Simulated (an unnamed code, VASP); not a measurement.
**InSe: VASP beside the unnamed code**

Aim: how closely do two programs agree when they are given the same cell, functional and k mesh?

Method: plane waves, with VASP 6.6.1 beside it; band structure at LDA, band structure at PBE and band structure at LDA, spin-orbit coupling, in the unnamed code.

### 1. The starting structure

The structure is trigonal, space group R3m (No. 160). Conventional cell: a = 4.000 Å, b = 4.000 Å, c = 24.950 Å, α = 90.00°, β = 90.00°, γ = 120.00°. Nearest to In lie 3 Se at 2.63 Å and 1 In at 2.76 Å. Nearest to Se lie 3 In at 2.63 Å. Se has 3 In at 2.63 Å nearest. Farther neighbours and most contacts between anions are not listed.

As a file:

```xyz
4
Lattice="2.0000 1.1547 8.3167 -2.0000 1.1547 8.3167 0.0000 -2.3094 8.3167" Properties=species:S:1:pos:R:3 pbc="T T T"
In    0.0000    0.0000   22.1714
In    0.0000    0.0000   24.9291
Se    0.0000    0.0000    4.2763
Se    0.0000    0.0000    9.5586
```

### 2. VASP: band structure, LDA

Levels along a path test the potential and the projectors away from the mesh points.

Lines of VASP's logs that name or quote its potential files are left out.

Input file INCAR:

```
SYSTEM = InSe
PREC = Accurate
ENCUT = 350
EDIFF = 1E-06
NELM = 100
ISMEAR = 0
SIGMA = 0.03
LREAL = .FALSE.
ALGO = Normal
GGA = CA
NBANDS = 33
LORBIT = 11
LWAVE = .FALSE.
LCHARG = .FALSE.
KPAR = 8
LASPH = .TRUE.
```

Input file POSCAR:

```
InSe
1.0
    2.0000000000      1.1547005384      8.3166666667
   -2.0000000000      1.1547005384      8.3166666667
    0.0000000000     -2.3094010768      8.3166666667
In Se
2 2
Direct
    0.8886320810      0.8886320810      0.8886320810
    0.9991623612      0.9991623612      0.9991623612
    0.1713962895      0.1713962895      0.1713962895
    0.3831092683      0.3831092683      0.3831092683
```

Input file KPOINTS:

```
Automatic mesh
0
Gamma
6 6 6
0 0 0
```

Input file KPOINTS_OPT:

```
Line mode
10
Line-mode
Reciprocal
  0.00000000   0.00000000   0.00000000 GAMMA
  0.50000000   0.00000000   0.00000000 L

  0.50000000   0.00000000   0.00000000 L
  0.50000000   0.17951802  -0.17951802 B1

  0.82048198   0.50000000   0.17951802 B
  0.50000000   0.50000000   0.50000000 Z

  0.50000000   0.50000000   0.50000000 Z
  0.00000000   0.00000000   0.00000000 GAMMA

  0.00000000   0.00000000   0.00000000 GAMMA
  0.33975901   0.00000000  -0.33975901 X

  0.66024099   0.33975901   0.00000000 Q
  0.50000000   0.50000000   0.00000000 F

  0.50000000   0.50000000   0.00000000 F
  0.66024099   0.66024099   0.17951802 P1

  0.66024099   0.66024099   0.17951802 P1
  0.50000000   0.50000000   0.50000000 Z

  0.50000000   0.00000000   0.00000000 L
  0.82048198   0.33975901   0.33975901 P
```

The projector-augmented-wave data sets are In_d and Se (LDA family, release 64).

Run with:

```console
mpirun -np 8 vasp_std
```

Numbers of over 12 decimals in the logs are rounded to 6 here.

Log:

```text
[banner, memory and clock lines left out]
running    8 mpi-ranks, on    1 nodes
 distrk:  each k-point on    1 cores,    8 groups
 distr:  one band on    1 cores,    1 groups

 POSCAR found type information on POSCAR InSe
 POSCAR found :  2 types and       4 ions
|                                                                             |
|           W    W    AA    RRRRR   N    N  II  N    N   GGGG   !!!           |
|           W    W   A  A   R    R  NN   N  II  NN   N  G    G  !!!           |
|           W    W  A    A  R    R  N N  N  II  N N  N  G       !!!           |
|           W WW W  AAAAAA  RRRRR   N  N N  II  N  N N  G  GGG   !            |
|           WW  WW  A    A  R   R   N   NN  II  N   NN  G    G                |
|           W    W  A    A  R    R  N    N  II  N    N   GGGG   !!!           |
|                                                                             |
|     For optimal performance we recommend to set                             |
|       NCORE = 2 up to number-of-cores-per-socket                            |
|     NCORE specifies how many cores store one orbital (NPAR=cpu/NCORE).      |
|     This setting can greatly improve the performance of VASP for DFT.       |
|     The default, NCORE=1 might be grossly inefficient on modern             |
|     multi-core architectures or massively parallel machines. Do your        |
|     Unfortunately you need to use the default for GW and RPA                |
|     calculations (for HF NCORE is supported but not extensively tested      |
|     yet).                                                                   |
|                                                                             |

 LDA part: xc-table for (Slater(with rela. corr.)+CA(PZ))
 , standard interpolation
 POSCAR, INCAR and KPOINTS ok, starting setup
 FFT: planning ... GRIDC
 FFT: planning ... GRID_SOFT
 FFT: planning ... GRID
 WAVECAR not read
 entering main loop
       N       E                     dE             d eps       ncg     rms          rms(c)
DAV:   1     0.307968827443E+03    0.30797E+03   -0.13126E+04  2136   0.963E+02
DAV:   2     0.181234167042E+02   -0.28985E+03   -0.27574E+03  2200   0.295E+02
DAV:   3    -0.156510552414E+02   -0.33774E+02   -0.33231E+02  2582   0.114E+02
DAV:   4    -0.170847900325E+02   -0.14337E+01   -0.14306E+01  2512   0.246E+01
DAV:   5    -0.171551180956E+02   -0.70328E-01   -0.70319E-01  3288   0.497E+00    0.697E+00
DAV:   6    -0.167030904366E+02    0.45203E+00   -0.63681E-01  3004   0.119E+01    0.427E+00
DAV:   7    -0.166580954446E+02    0.44995E-01   -0.26701E-01  2855   0.311E+00    0.109E+00
DAV:   8    -0.166526129092E+02    0.54825E-02   -0.23538E-02  3277   0.143E+00    0.534E-01
DAV:   9    -0.166518184642E+02    0.79445E-03   -0.39112E-03  2798   0.372E-01    0.140E-01
DAV:  10    -0.166518359874E+02   -0.17523E-04   -0.21546E-04  2911   0.868E-02    0.742E-02
DAV:  11    -0.166518501118E+02   -0.14124E-04   -0.43520E-05  2910   0.509E-02    0.183E-02
DAV:  12    -0.166518459462E+02    0.41657E-05   -0.10543E-05  2989   0.275E-02    0.129E-02
DAV:  13    -0.166518465108E+02   -0.56460E-06   -0.18440E-06  2066   0.594E-03
   1 F= -.16651847E+02 E0= -.16651847E+02  d E =-.809987E-09
 Start KPOINTS_OPT (optional k-point list driver)
k-point batch [1-32\90]
       N       E                     dE             ncg
DAV:   1     0.300961433245E+04   -0.18429E+05     2120
DAV:   2    -0.620043487978E+04   -0.92100E+04     2168
DAV:   3    -0.731624981008E+04   -0.11158E+04     2599
DAV:   4    -0.736482894228E+04   -0.48579E+02     2568
DAV:   5    -0.736706328744E+04   -0.22343E+01     3280
DAV:   6    -0.736709229408E+04   -0.29007E-01     2614
DAV:   7    -0.736709440500E+04   -0.21109E-02     3256
DAV:   8    -0.736709442974E+04   -0.24733E-04     2702
DAV:   9    -0.736709443035E+04   -0.61566E-06     1712
[...]
k-point batch [65-90\90]
       N       E                     dE             ncg
DAV:   1     0.824149115980E+04   -0.18110E+05     1716
DAV:   2     0.814616956159E+03   -0.74269E+04     1741
DAV:   3    -0.519132086280E+02   -0.86653E+03     2049
DAV:   4    -0.884941465416E+02   -0.36581E+02     2120
DAV:   5    -0.902997819088E+02   -0.18056E+01     2664
DAV:   6    -0.903271040664E+02   -0.27322E-01     2159
DAV:   7    -0.903284056165E+02   -0.13016E-02     2568
DAV:   8    -0.903284281579E+02   -0.22541E-04     2192
DAV:   9    -0.903284287361E+02   -0.57820E-06     1424
```

From OUTCAR (step 2):

```text
ion  position               nearest neighbor table
   1  0.889  0.889  0.889-   3 2.63   3 2.63   3 2.63   2 2.76
   2  0.999  0.999  0.999-   4 2.63   4 2.63   4 2.63   1 2.76
   3  0.171  0.171  0.171-   1 2.63   1 2.63   1 2.63
   4  0.383  0.383  0.383-   2 2.63   2 2.63   2 2.63

  LATTYP: Found a trigonal (rhomboedric) cell.
 ALAT       =     8.6313543421
 COS(alpha) =     0.8926178500

 Subroutine GETGRP returns: Found  6 space group operations
 (whereof  6 operations were pure point group operations)

The static configuration has the point symmetry C_3v.

 Found     32 irreducible k-points:

   k-points           NKPTS =     32   k-points in BZ     NKDIM =     32   number of bands    NBANDS=     33

   dimension x,y,z NGX =    54 NGY =   54 NGZ =   54
   dimension x,y,z NGXF=   108 NGYF=  108 NGZF=  108

   ENCUT  =  350.0 eV  25.72 Ry    5.07 a.u.  13.17 13.17 13.17*2*pi/ulx,y,z

   NELECT =      38.0000    total number of electrons

 k-points in reciprocal lattice and weights: Automatic mesh
   0.00000000  0.00000000  0.00000000       0.005
   0.16666667  0.00000000 -0.00000000       0.028
   0.33333333  0.00000000  0.00000000       0.028
   0.50000000  0.00000000  0.00000000       0.014
   0.16666667  0.16666667 -0.00000000       0.028
   0.33333333  0.16666667  0.00000000       0.056
   0.50000000  0.16666667  0.00000000       0.056
  -0.33333333  0.16666667  0.00000000       0.056
  -0.16666667  0.16666667  0.00000000       0.028
[...]
-0.33333333  0.50000000  0.33333333       0.028
   0.50000000  0.50000000  0.50000000       0.005

 average (electrostatic) potential at core
       1 -96.5580       2 -96.5589       3 -60.2261       4 -60.2270

 E-fermi :   4.2376

 k-point     1 :       0.0000    0.0000    0.0000
  band No.  band energies     occupation
    ...
     15       2.4862      2.00000
     16       2.7574      2.00000
     17       2.7574      2.00000
     18       2.8557      2.00000
     19       2.8557      2.00000
     20       5.6842      0.00000
     21       6.0266      0.00000
     22       8.3153      0.00000
     23       8.3153      0.00000
     24       9.3140      0.00000
    ...

 k-point     2 :       0.1667    0.0000   -0.0000
  band No.  band energies     occupation
    ...
     15       1.2767      2.00000
     16       2.2502      2.00000
     17       2.4262      2.00000
     18       2.5703      2.00000
     19       3.0129      2.00000
     20       6.1502      0.00000
     21       6.6650      0.00000
     22       7.6815      0.00000
     23       8.5522      0.00000
     24       8.5653      0.00000
    ...

 k-point     3 :       0.3333    0.0000    0.0000
  band No.  band energies     occupation
    ...
     15       0.1580      2.00000
     16       1.9149      2.00000
     17       1.9871      2.00000
     18       2.0461      2.00000
     19       2.8425      2.00000
     20       5.4683      0.00000
     21       6.0650      0.00000
     22       7.7825      0.00000
     23       8.2481      0.00000
     24       8.7771      0.00000
    ...

  Total       -0.7262138     -0.7262138     -0.7323494     -0.0000000     -0.0000000      0.0000000
  in kB      -10.0966011    -10.0966011    -10.1819045     -0.0000000     -0.0000000      0.0000000
  external PRESSURE =     -10.1250356 kB  Pullay stress =       0.0000000 kB

  energy-cutoff  :      350.00
  volume of cell :      115.24
      direct lattice vectors                 reciprocal lattice vectors
     2.000000000  1.154700538  8.316666667     0.250000000  0.144337567  0.040080160
    -2.000000000  1.154700538  8.316666667    -0.250000000  0.144337567  0.040080160
     0.000000000 -2.309401077  8.316666667     0.000000000 -0.288675135  0.040080160

 POSITION                                       TOTAL-FORCE (eV/Angst)
 -----------------------------------------------------------------------------------
      0.00000      0.00000     22.17137         0.000000     -0.000000      0.002630
      0.00000      0.00000     24.92910         0.000000     -0.000000      0.000109
      0.00000      0.00000      4.27634         0.000000     -0.000000     -0.000569
      0.00000      0.00000      9.55858         0.000000      0.000000     -0.002170
 -----------------------------------------------------------------------------------
    total drift:                               -0.000000      0.000000     -0.000041

  FREE ENERGIE OF THE ION-ELECTRON SYSTEM (eV)
  ---------------------------------------------------
  free  energy   TOTEN  =       -16.6518465108 eV

  energy  without entropy=      -16.6518465099  energy(sigma->0) =      -16.65184651

 total charge
# of ion       s       p       d       tot
------------------------------------------
    1        0.875   0.695   9.881  11.452
    2        0.875   0.694   9.881  11.450
    3        1.478   2.330   0.024   3.832
    4        1.478   2.329   0.024   3.831
--------------------------------------------------
tot          4.707   6.048  19.810  30.565

[... 3 further parts left out ...]
```

The run ends at a pressure of -1.01 GPa, with forces up to 0.0026 eV/Å.

### 3. The unnamed code: band structure, LDA

The unnamed code runs on its default PAW (the set named soft_2) files.

The same cell, functional (in two slightly different forms), mesh and smearing now go to the unnamed code, which takes its cutoff from its data sets.

Input file input.yaml:

```yaml
crystal:
  lattice:
    - [2.0, 1.1547005384, 8.3166666667]
    - [-2.0, 1.1547005384, 8.3166666667]
    - [0.0, -2.3094010768, 8.3166666667]
  atoms:
    - { symbol: In, position: [0.888632081, 0.888632081, 0.888632081] }
    - { symbol: In, position: [0.9991623612, 0.9991623612, 0.9991623612] }
    - { symbol: Se, position: [0.1713962895, 0.1713962895, 0.1713962895] }
    - { symbol: Se, position: [0.3831092683, 0.3831092683, 0.3831092683] }
hamiltonian:
  xc: lda
  pseudopotentials: { kind: paw }
kpoints:
  mp_grid: { grid: [6, 6, 6] }
  band_path:
    path:
      - [0.0, 0.0, 0.0]
      - [0.16667, 0.0, 0.0]
      - [0.33333, 0.0, 0.0]
      - [0.5, 0.0, 0.0]
      - [0.5, 0.03989, -0.03989]
      - [0.5, 0.09973, -0.09973]
      - [0.5, 0.15957, -0.15957]
      - [0.78487, 0.5, 0.21513]
      - [0.67805, 0.5, 0.32195]
      - [0.57122, 0.5, 0.42878]
      - [0.5, 0.5, 0.5]
      - [0.33333, 0.33333, 0.33333]
      - [0.16667, 0.16667, 0.16667]
      - [0.0, 0.0, 0.0]
      - [0.0755, 0.0, -0.0755]
      - [0.22651, 0.0, -0.22651]
      - [0.33976, 0.0, -0.33976]
      - [0.62463, 0.37537, 0.0]
      - [0.57122, 0.42878, 0.0]
      - [0.5178, 0.4822, 0.0]
      - [0.5178, 0.5178, 0.01995]
      - [0.57122, 0.57122, 0.07979]
      - [0.62463, 0.62463, 0.13963]
      - [0.66024, 0.66024, 0.17952]
      - [0.60683, 0.60683, 0.28635]
      - [0.55341, 0.55341, 0.39317]
      - [0.5, 0.5, 0.5]
      - [0.57122, 0.0755, 0.0755]
      - [0.67805, 0.18876, 0.18876]
      - [0.82048, 0.33976, 0.33976]
    npoints: 1
scf:
  occupations: { method: gaussian, width: 0.03 }
  n_extra_bands: 8
output:
  forces: true
  stress: true
  eigenvalues: true
```

Run with:

```console
dft run input.yaml --threads 2 --pin off --max-ram 4608MiB --backend cpu --events-out ev --progress --plain --runs-dir out
```

Log:

```text
basis.fft_grid_basis auto: the FFT boxes are laid along the combinations [[1, 0, -1], [0, 1, -1], [0, 0, 1]] of the cell's own vectors, 4.000, 4.000 and 8.631 Å long. The dense box has 27×27×60 points. Along the cell's own vectors, as sized, it would have 60×60×60, 4.94 times as many. Of the 6 symmetry operations that the crystal satisfies within crystal.symmetry.tolerance (time reversal apart; of a slab, those that  [...]
scf.n_extra_bands = 8 over 29 filled bands (N_el = 58.0): the run solves 37 bands
Engine: dft, aarch64-unknown-linux-gnu
Pseudopotentials: kind: paw
Pseudopotential: In, paw, valence charge 13, recommended cutoff 420 eV (normal), In.paw
Pseudopotential: Se, paw, valence charge 16, recommended cutoff 420 eV (normal), Se.paw
Functional definition: SPW92
  exchange = slater_x
  correlation = pw_c
Crystal: 4 atoms, lattice volume = 115.239 Å³
Basis set: ecut = 420 eV, 2283 PW (Γ), FFT grids on a1−a3, a2−a3, a3
Bands: 37, of which v1, the nominal top of the filled ones, is band 29 counted from 1 (28 counted from 0)
Symmetry: 6 space group operations
Space group: R3m (ITA 160), of the structure as read, at distance tolerance 4.9e-5 Å
k-points: 32 of 216 (time reversal used)
Non-local potential: In, projectors of the file, l = 0: 2, l = 1: 2, l = 2: 2, l = 3: 2
Non-local potential: Se, projectors of the file, l = 0: 2, l = 1: 2, l = 2: 3, l = 3: 1
PAW form: soft (Blöchl's): semilocal exchange-correlation on the pseudo side does not see the compensation charge
PAW frozen core: In, regenerated for the run's functional, and the local potential with it (the file was generated under x = pbe(κ = 0.804, μ = 0.219515), c = pbe(β = 0.066725))
PAW frozen core: Se, regenerated for the run's functional, and the local potential with it (the file was generated under x = pbe(κ = 0.804, μ = 0.219515), c = pbe(β = 0.066725))
PAW one-centre angular grid: In, 590 points (default); XC on 64 Gauss nodes
PAW one-centre angular grid: Se, 590 points (default); XC on 64 Gauss nodes
Initial density: superposition of atomic densities (neutral atoms: chi_scale 0, normalization atom), corrected by the library's trained network
Initial wavefunctions: pseudopotential atomic-orbital guess
Functional: x = slater, c = lda
SCF iter   1: F=—  HF=-21682.749693 eV  |F-HF|=—  |Δ(HF+E_count)|=         —  Δρ=6.81e-3  dr2=5.63e-2  ethr=1.77e-3  ⟨swp⟩=6.7  Hψ=5217  notcnv=0  defer=3
preconditioner: auto → Resta (q_TF=auto, 2.433 Å⁻¹)  ε∞=3.1  [insulator: Δε(μ)=0.179 eV  Ē_g=14.674 eV  σ=0.030 eV  W_gap=1.00  n_scr=30 (ndim 8)  ℏωp=21.3 eV  f_vac=0.080  D(μ)=0.00/eV (n_scr^D=0)  ε∞_Penn≈3.1]
SCF iter   2: F=—  HF=-21682.735688 eV  |F-HF|=—  |Δ(HF+E_count)|=   1.40e-2  Δρ=2.82e-3  dr2=5.05e-3  ethr=9.71e-5  ⟨swp⟩=4.0  Hψ=2271  notcnv=0  defer=84
SCF iter   3: F=—  HF=-21682.734635 eV  |F-HF|=—  |Δ(HF+E_count)|=   1.05e-3  Δρ=9.79e-4  dr2=8.90e-4  ethr=8.71e-6  ⟨swp⟩=2.0  Hψ=1420  notcnv=0  defer=84
SCF iter   4: F=—  HF=-21682.734517 eV  |F-HF|=—  |Δ(HF+E_count)|=   1.18e-4  Δρ=2.61e-4  dr2=6.63e-5  ethr=1.53e-6  ⟨swp⟩=1.9  Hψ=1226  notcnv=0  defer=84
SCF iter   5: F=—  HF=-21682.734523 eV  |F-HF|=—  |Δ(HF+E_count)|=   5.56e-6  Δρ=4.78e-5  dr2=2.70e-6  ethr=1.14e-7  ⟨swp⟩=2.0  Hψ=1239  notcnv=0  defer=84
SCF iter   6: F=—  HF=-21682.734524 eV  |F-HF|=—  |Δ(HF+E_count)|=   1.14e-6  Δρ=9.30e-6  dr2=1.35e-7  ethr=4.66e-9  ⟨swp⟩=2.1  Hψ=1359  notcnv=0  defer=84
SCF iter   7: F=-21682.734524 eV  HF=-21682.734524 eV  |F-HF|=1.20e-9  |Δ(HF+E_count)|=   3.97e-8  Δρ=2.84e-6  dr2=1.18e-8  ethr=1.72e-10  ⟨swp⟩=9.1  Hψ=5038  notcnv=0
SCF 1 converged in 7 iterations: F = -21682.734524 eV  dr2 = 1.18e-8
  greatest PAW one-centre occupation: 1.000 electrons in one spin orbital (limit 2), on the Se atom at site 2 (counted from 0), in its partial waves of l = 2
NSCF: frozen V_eff on 30 k-points
SCF converged after 7 iterations
Free energy (F): -21682.734524 eV
Harris-Foulkes:  -21682.734524 eV  (|F-HF|=1.20e-9)
Internal energy: -21682.734524 eV  (E = F + TS)
E sigma→0 (E₀):  -21682.734524 eV
Fermi energy:    7.291875 eV
--- Per-component energies (eV) ---
  E_band       = -925.231077
  E_kinetic    = 725.805220
  E_local      = -7877.528021  (includes V_loc(G=0)·N_el)
  E_nonlocal   = -437.817206
  E_hartree    = 3621.649602
  E_xc         = -633.822543
  E_vxc        = -398.640882  (∫ρ·V_xc dr)
  E_paw        = -11685.176895  (= ΣΔE_a)
  E_vpaw       = -180.353902  (= ΣTr[D̂ρ^β])
  E_aug_tail   = -0.001176  (compensation charges beyond the density's cutoff)
  E_ewald      = -5400.847302
  E_core_change = 5.003797  (= ΣΔE_core)
  E_smearing   = -0.000000  (= −TS)
  E_closure    = -0.000000  (closes the sum)
  Σ components = -21682.734524   (vs F -21682.734524, Δ=0.00e0)
--- Forces (eV/Å), atoms counted from 1 ---
  atom   1  In    -0.00000000    -0.00000000    -0.01127248
  atom   2  In    -0.00000000    -0.00000000     0.01442532
  atom   3  Se     0.00000000     0.00000000     0.02681855
  atom   4  Se     0.00000000     0.00000000    -0.02999247
  max |Σ_I F_I| component: 2.11e-5 eV/Å
--- Stress (GPa, compression-positive) ---
       -0.915677      -0.000000       0.000000
       -0.000000      -0.915677       0.000000
        0.000000       0.000000      -0.942184
  P = ⅓ Tr σ = -0.9245 GPa (-9.245 kbar)
--- Band table (eV; the first three rows and the last of 32) ---
  k-point 0: bands = [... 25 lower, 5.8284, 5.8284, 5.9271, 5.9271, 8.7476, 9.0862, 11.3903, 11.3903, ... 4 higher]
  k-point 1: bands = [... 25 lower, 5.3200, 5.4981, 5.6426, 6.0785, 9.2045, 9.7314, 10.7454, 11.6302, ... 4 higher]
  k-point 2: bands = [... 25 lower, 4.9879, 5.0510, 5.1197, 5.9041, 8.5374, 9.1185, 10.8581, 11.3199, ... 4 higher]
  k-point 31: bands = [... 25 lower, 5.7495, 6.0142, 6.0142, 7.1925, 7.3912, 9.1346, 11.2996, 11.2996, ... 4 higher]
```

The job ended after 16 s (2 threads of Arm Neoverse N1, shared host; peak memory 0.39 GiB).

Reading the cycles: dr2 is the Hartree energy of the density residual (eV), the measure of convergence; HF is the Harris–Foulkes estimate of the energy, which meets the free energy F at convergence.

(Continued in part 2 of 3.)

[Lines on the potential files, build, host, timing and source positions are cut from VASP's logs without a mark.]

[Logs are printed without paths, hosts, clocks, repeated set-up lines and the standing remarks that a program may print on its own settings, such as how far it seeks lower states.]

[Hosts, paths, dates, database ids (printed as entryN), source tags and the programs' standing remarks are cut or masked in the printed files.]
